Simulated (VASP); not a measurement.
# LaRh3C: single point with PBEsol

LaRh3C:

```xyz
5
Lattice="4.1971 0.0000 0.0000 0.0000 4.1971 0.0000 0.0000 0.0000 4.1971" Properties=species:S:1:pos:R:3 pbc="T T T"
La    2.0985    2.0985    2.0985
Rh    2.0985    0.0000    0.0000
Rh    0.0000    2.0985    0.0000
Rh    0.0000    0.0000    2.0985
C     0.0000    0.0000    0.0000
```

```yaml
Program: VASP 6.6.1
Task: single point
Functional: PBEsol
Potentials_or_basis: VASP PAW PBE potentials, release 64 (La, Rh_pv, C)
Cutoff: 600 eV
k_mesh: 5 × 5 × 5
Occupations: methfessel-paxton, width 0.1 eV
Spin: no spin polarisation
Dipole_correction: no
Further_INCAR_settings: ALGO = Normal; EDIFF = 1e-06; NBANDS = 38
```

| Item | Value |
| --- | --- |
| Pressure | -0.2 GPa |
| Band gap on the k mesh | zero (bands 30 and 31 overlap by 0.77 eV) |

Levels at points of the mesh, in eV from the Fermi level:
```tsv
k point	band 26	band 27	band 28	band 29	band 30	band 31	band 32	band 33	band 34	band 35
(0.00, 0.00, 0.00)	-2.34	-1.74	-1.74	-0.19	-0.19	-0.19	-0.18	3.06	3.06	3.06
```

Wall time 77 s on 1 thread of Intel Xeon 8481C (shared host), peak memory 0.22 GiB.

Caveat: the PAW data sets were made with another functional, which shifts forces and pressure a little; spin-orbit coupling is left out, which moves the levels of the heavy elements.
